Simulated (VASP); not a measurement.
# Ir2Pb2O7: structure and properties in VASP, part 2 of 2

Wanted: the relaxed cell of Ir2Pb2O7 and its properties. Left out of this account: 1 further run (core levels: core levels are not valid at this level). The start is a computed cell from the Materials Project.

VASP 6.6.1; r2SCAN; plane waves and PAW (Ir, Pb_d, O).

So far, gap on the k-mesh (eV): step 2 (relaxing cell and atoms (r2SCAN)) 0.208; step 5 (density of states (r2SCAN)) 0.207; step 6 (volume scan with r2SCAN) 0.334; step 7 (volume scan with r2SCAN (run 2)) 0.289.

## (8) Volume scan with r2SCAN (run 3)

The input, INCAR:

```
SYSTEM = Ir2Pb2O7
PREC = Accurate
ENCUT = 520
EDIFF = 1E-06
NELM = 100
ISMEAR = 0
SIGMA = 0.05
LREAL = Auto
ALGO = Normal
METAGGA = R2SCAN
LASPH = .TRUE.
NBANDS = 110
LORBIT = 11
LWAVE = .FALSE.
LCHARG = .FALSE.
KPAR = 8
ISIF = 2
```

The input, POSCAR:

```
Ir2Pb2O7
1.0
    0.0000000000      5.1154908151      5.1154908151
    5.1154908151      0.0000000000      5.1154908151
    5.1154908151      5.1154908151      0.0000000000
Ir Pb O
4 4 14
Direct
    0.6250000000      0.1250000000      0.1250000000
    0.1250000000      0.6250000000      0.1250000000
    0.1250000000      0.1250000000      0.6250000000
    0.1250000000      0.1250000000      0.1250000000
    0.1250000000      0.6250000000      0.6250000000
    0.6250000000      0.1250000000      0.6250000000
    0.6250000000      0.6250000000      0.1250000000
    0.6250000000      0.6250000000      0.6250000000
    0.2053668139      0.2053668139      0.7946331861
    0.7946331861      0.7946331861      0.2053668139
    0.2053668139      0.7946331861      0.2053668139
    0.7946331861      0.2053668139      0.7946331861
    0.7946331861      0.2053668139      0.2053668139
    0.2053668139      0.7946331861      0.7946331861
    0.0446331861      0.0446331861      0.4553668139
    0.4553668139      0.4553668139      0.0446331861
    0.0446331861      0.4553668139      0.0446331861
    0.4553668139      0.0446331861      0.4553668139
    0.4553668139      0.0446331861      0.0446331861
    0.0446331861      0.4553668139      0.4553668139
    0.7500000000      0.7500000000      0.7500000000
    0.5000000000      0.5000000000      0.5000000000
```

The input, KPOINTS:

```
Automatic mesh
0
Gamma
4 4 4
0 0 0
```

Potentials, in the order of the species: Ir, Pb_d and O (PBE family, release 64).

On the command line:

```sh
$ mpirun -np 8 vasp_std
```

Elapsed: 2.7 min, on 8 MPI ranks of Intel Xeon Platinum 8488C (Sapphire Rapids), shared host; peak memory 4.2 GiB; 21 min of CPU time.

The pressure falls from 9.53 to 4.45 GPa.

The run ends at a pressure of 4.45 GPa, with forces up to 0.15 eV/Å.

## (9) Volume scan with r2SCAN (run 4)

INCAR is that of step 8.

POSCAR, as its differences from that of step 8:

```diff
@@ -2,5 +2,5 @@
 1.0
-    0.0000000000      5.1154908151      5.1154908151
-    5.1154908151      0.0000000000      5.1154908151
-    5.1154908151      5.1154908151      0.0000000000
+    0.0000000000      5.1500559907      5.1500559907
+    5.1500559907      0.0000000000      5.1500559907
+    5.1500559907      5.1500559907      0.0000000000
 Ir Pb O
```

KPOINTS is that of step 8.

On the command line:

```sh
$ mpirun -np 8 vasp_std
```

The job ended after 2.8 min (8 MPI ranks; peak memory 4.2 GiB; 22 min of CPU time).

The pressure falls from 4.45 to 0.00 GPa.

The run ends at a pressure of 0.00 GPa, with forces up to 0.0067 eV/Å.

## (10) Volume scan with r2SCAN (run 5)

INCAR is that of step 9.

POSCAR, as its differences from that of step 9:

```diff
@@ -2,5 +2,5 @@
 1.0
-    0.0000000000      5.1500559907      5.1500559907
-    5.1500559907      0.0000000000      5.1500559907
-    5.1500559907      5.1500559907      0.0000000000
+    0.0000000000      5.1841633157      5.1841633157
+    5.1841633157      0.0000000000      5.1841633157
+    5.1841633157      5.1841633157      0.0000000000
 Ir Pb O
```

KPOINTS is that of step 9.

On the command line:

```sh
$ mpirun -np 8 vasp_std
```

Wall time 3 min (8 MPI ranks); peak memory 4.5 GiB.

The pressure falls from 0.00 to -3.88 GPa.

The run ends at a pressure of -3.88 GPa, with forces up to 0.15 eV/Å.

## (11) Volume scan with r2SCAN (run 6)

INCAR is that of step 10.

POSCAR, as its differences from that of step 10:

```diff
@@ -2,5 +2,5 @@
 1.0
-    0.0000000000      5.1841633157      5.1841633157
-    5.1841633157      0.0000000000      5.1841633157
-    5.1841633157      5.1841633157      0.0000000000
+    0.0000000000      5.2178276572      5.2178276572
+    5.2178276572      0.0000000000      5.2178276572
+    5.2178276572      5.2178276572      0.0000000000
 Ir Pb O
```

KPOINTS is that of step 10.

On the command line:

```sh
$ mpirun -np 8 vasp_std
```

Wall time 3 min (8 MPI ranks); peak memory 4.4 GiB.

The pressure falls from -3.88 to -7.54 GPa.

The run ends at a pressure of -7.54 GPa, with forces up to 0.28 eV/Å.

## (12) Volume scan with r2SCAN (run 7)

A prediction first. A parabola through the 6 pressures of evenly scaled cells so far, P = 0.01 -211.7 t +521 t² GPa with t = ln(V/V₁) and V₁ the volume at scale 1, gives -10.56 GPa at t = +0.0583.

INCAR is that of step 11.

POSCAR, as its differences from that of step 11:

```diff
@@ -2,5 +2,5 @@
 1.0
-    0.0000000000      5.2178276572      5.2178276572
-    5.2178276572      0.0000000000      5.2178276572
-    5.2178276572      5.2178276572      0.0000000000
+    0.0000000000      5.2510631243      5.2510631243
+    5.2510631243      0.0000000000      5.2510631243
+    5.2510631243      5.2510631243      0.0000000000
 Ir Pb O
```

KPOINTS is that of step 11.

On the command line:

```sh
$ mpirun -np 8 vasp_std
```

Wall time 3.2 min (8 MPI ranks); peak memory 4.5 GiB; 25 min of CPU time.

The pressure falls from -7.54 to -10.68 GPa. The parabola predicted -10.56 GPa, +0.12 GPa off.

## (13) Side by side

Times are for 8 MPI ranks of Intel Xeon Platinum 8488C (Sapphire Rapids), shared host. Results by setting:

```tsv
no.	volume scale	energy above the lowest point (meV/atom)	pressure (GPa)	time	memory (GiB)
1	0.94	34.31	15.12	3.6 min	4.2
2	0.96	14.9	9.529	3.1 min	4.2
3	0.98	3.77	4.446	2.7 min	4.2
4	1	0	9.33e-5	2.8 min	4.2
5	1.02	2.95	-3.882	3 min	4.5
6	1.04	11.51	-7.540	3 min	4.4
7	1.06	25.26	-10.68	3.2 min	4.5
```

## (14) Fit for r2SCAN

This step: Birch-Murnaghan fit, r2SCAN; plane waves and PAW (VASP 6.6.1).

This step runs nothing: it gathers the runs above.

Numbers from this step:

```yaml
pressure_derivative_of_the_bulk_modulus: 5.111
r_m_s_error_of_the_fit: 3.28e-5 eV/atom
minimum_inside_the_sampled_range: yes
bulk_modulus: 209.8 GPa
equilibrium_volume_of_the_fit: 12.43 Å³/atom
```

The energy above the fitted minimum by volume:

```tsv
volume (Å³/atom)	energy above the fitted minimum (eV/atom)
11.673	0.0343
11.921	0.0148
12.169	0.00372
12.418	-5.5e-5
12.666	0.00289
12.915	0.0115
13.163	0.0252
```

The fitted volume lies +0.09 % from the relaxed one. The atoms bear forces along the scan, since they were held; freeing them would lower the modulus.

## (15) Electric field gradients (r2SCAN)

This step: r2SCAN; plane waves and PAW (Ir, Pb_d, O) (VASP 6.6.1).

Field gradients probe how far the charge around each nucleus departs from cubic symmetry; LASPH keeps the non-spherical terms inside the spheres.

INCAR, as its differences from that of step 12:

```diff
@@ -3,3 +3,3 @@
 ENCUT = 520
-EDIFF = 1E-06
+EDIFF = 1E-07
 NELM = 100
@@ -16,2 +16,2 @@
 KPAR = 8
-ISIF = 2
+LEFG = .TRUE.
```

POSCAR, as its differences from that of step 12:

```diff
@@ -2,5 +2,5 @@
 1.0
-    0.0000000000      5.2510631243      5.2510631243
-    5.2510631243      0.0000000000      5.2510631243
-    5.2510631243      5.2510631243      0.0000000000
+    0.0000000000      5.1500559907      5.1500559907
+    5.1500559907      0.0000000000      5.1500559907
+    5.1500559907      5.1500559907      0.0000000000
 Ir Pb O
```

KPOINTS is that of step 12.

On the command line:

```sh
$ mpirun -np 8 vasp_std
```

It took 3.1 min on 8 MPI ranks; peak memory 4.3 GiB; 25 min of CPU time.

Numbers from this step:

- SCF cycles: 19
- free energy (TOTEN): -542.2442 eV
- Fermi energy: 6.292 eV
- pressure: -2.19e-4 GPa
- gap on the k-mesh: 0.2080 eV
- least direct gap on the k-mesh: 0.5415 eV

Electric field gradients, by row:

```tsv
atom	Vxx (V/Å²)	Vyy (V/Å²)	Vzz (V/Å²)	asymmetry
Ir1	-24.92	-24.91	49.83	0
Ir2	-24.92	-24.91	49.83	0
Ir3	-24.92	-24.91	49.83	0
Ir4	-24.92	-24.92	49.83	0
Pb5	119.3	119.3	-238.6	0
Pb6	119.3	119.3	-238.6	0
Pb7	119.3	119.3	-238.6	0
Pb8	119.3	119.3	-238.6	0
O9	-53.5	-5.055	58.55	0.827
O10	-53.49	-5.055	58.55	0.827
O11	-53.5	-5.055	58.55	0.827
O12	-53.49	-5.055	58.55	0.827
O13	-53.5	-5.055	58.55	0.827
O14	-53.49	-5.055	58.55	0.827
O15	-53.5	-5.055	58.55	0.827
O16	-53.49	-5.055	58.55	0.827
O17	-53.5	-5.055	58.55	0.827
O18	-53.49	-5.055	58.55	0.827
O19	-53.5	-5.055	58.55	0.827
O20	-53.49	-5.055	58.55	0.827
O21	-0.003	-0.003	0.007	-
O22	-0.003	-0.003	0.007	-
```

The largest gradient, -238.57 V/Å², sits on Pb5 and like sites; the stable nuclei of Pb have no quadrupole moment in their ground state, so NMR and NQR don't see it.

## (16) Results

| Quantity | Value |
| --- | --- |
| relaxed volume | 12.42 Å³/atom |
| relaxed conventional cell a, b, c | 10.300, 10.300, 10.300 Å |
| space group after relaxing, within 0.02 Å | Fd-3m (No. 227) |
| band gap | 0.208 eV, indirect (least direct gap of that run 0.542 eV) |
| gap among the points of the DOS mesh alone, an upper bound | 0.207 eV |
| bulk modulus from the fit | 210 GPa |
| volume from the fit | 12.4 Å³/atom |
| largest field gradient Vzz | -238.57 V/Å² on Pb5 |

With r2SCAN, Ir2Pb2O7 relaxes to 12.42 Å³/atom in space group Fd-3m (held by the symmetry of the run), has an indirect gap of 0.208 eV and has a bulk modulus of 210 GPa at fixed shape and positions, an upper bound. Bands along the symmetry lines (r2SCAN): The path shows an indirect gap of 0.21 eV (valence top at X, conduction bottom at Γ). The least direct gap is 0.54 eV. Spin-orbit coupling is left out, and with elements this heavy it would split and shift bands near the edges, and it can change the kind of a small gap. No search among competing phases was made, and a listed structure need not be the one stable at ambient conditions. All values are for a static lattice at zero temperature.

[Lines on the potential files, build, host, timing and source positions are cut from VASP's logs without a mark.]

[Logs are printed without paths, hosts, clocks, repeated set-up lines and the standing remarks that a program may print on its own settings, such as how far it seeks lower states.]

[Hosts, paths, dates, database ids (printed as entryN), source tags and the programs' standing remarks are cut or masked in the printed files.]

[A measured line is paired with the nearest computed mode of its activity, which favours agreement.]

[In band tables of VASP the shares of atoms and orbitals are scaled to a sum of 1 inside the atoms' spheres.]
